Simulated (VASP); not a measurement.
Wanted: the native input for a VASP 6.6.1 run.

```yaml
Task: single point
Functional: PBEsol
Potentials_or_basis: VASP PAW PBE potentials, release 64 (Zr_sv, Nb_sv, C, N)
Cutoff: 520 eV
k_mesh: 8 × 8 × 8
Occupations: methfessel-paxton, width 0.05 eV
Spin: no spin polarisation
Dipole_correction: no
Further_INCAR_settings: ALGO = Fast; EDIFF = 1e-06; NBANDS = 25
```

The structure of ZrNbCN lies in POSCAR:

```
ZrNbCN
1.0
    1.6140109800      0.9318496700      5.3024088700
   -1.6140109800      0.9318496700      5.3024088700
    0.0000000000     -1.8636993400      5.3024088700
Zr Nb C N
1 1 1 1
Direct
    0.2523510000      0.2523510000      0.2523510000
    0.7467780000      0.7467780000      0.7467780000
    0.0032760000      0.0032760000      0.0032760000
    0.4975950000      0.4975950000      0.4975950000
```

The cell comes from a database or a generator and needn't be the stable form of this composition.

These files were run (other wordings do the same):

INCAR

```
ALGO = Fast
EDIFF = 1E-6
ENCUT = 520
GGA = PS
ISIF = 2
ISMEAR = 1
LASPH = T
LCHARG = T
LELF = T
LREAL = F
LVHAR = T
LWAVE = F
NBANDS = 25
NELM = 100
PREC = Accurate
SIGMA = 0.05
```

KPOINTS

```
k-points
0
Gamma
  8 8 8
```

Potentials or basis: VASP PAW PBE potentials, release 64 (Zr_sv, Nb_sv, C, N).

Run with:

```sh
$ cat potpaw_PBE.64/Zr_sv/POTCAR potpaw_PBE.64/Nb_sv/POTCAR potpaw_PBE.64/C/POTCAR potpaw_PBE.64/N/POTCAR > POTCAR
$ mpirun -np 1 vasp_std > vasp.out
```

It gave:

```
Pressure               : -10.8 GPa
Largest force          : 0.040 eV/Å
Band gap on the k mesh : none (metal or under the smearing width)
```

Caveat: the PAW data sets were made with another functional, which shifts forces and pressure a little.

Run time: 7.3 min on 1 thread of Intel(R) Xeon(R) Platinum 8488C (Sapphire Rapids) (shared host), peak memory 0.32 GiB.
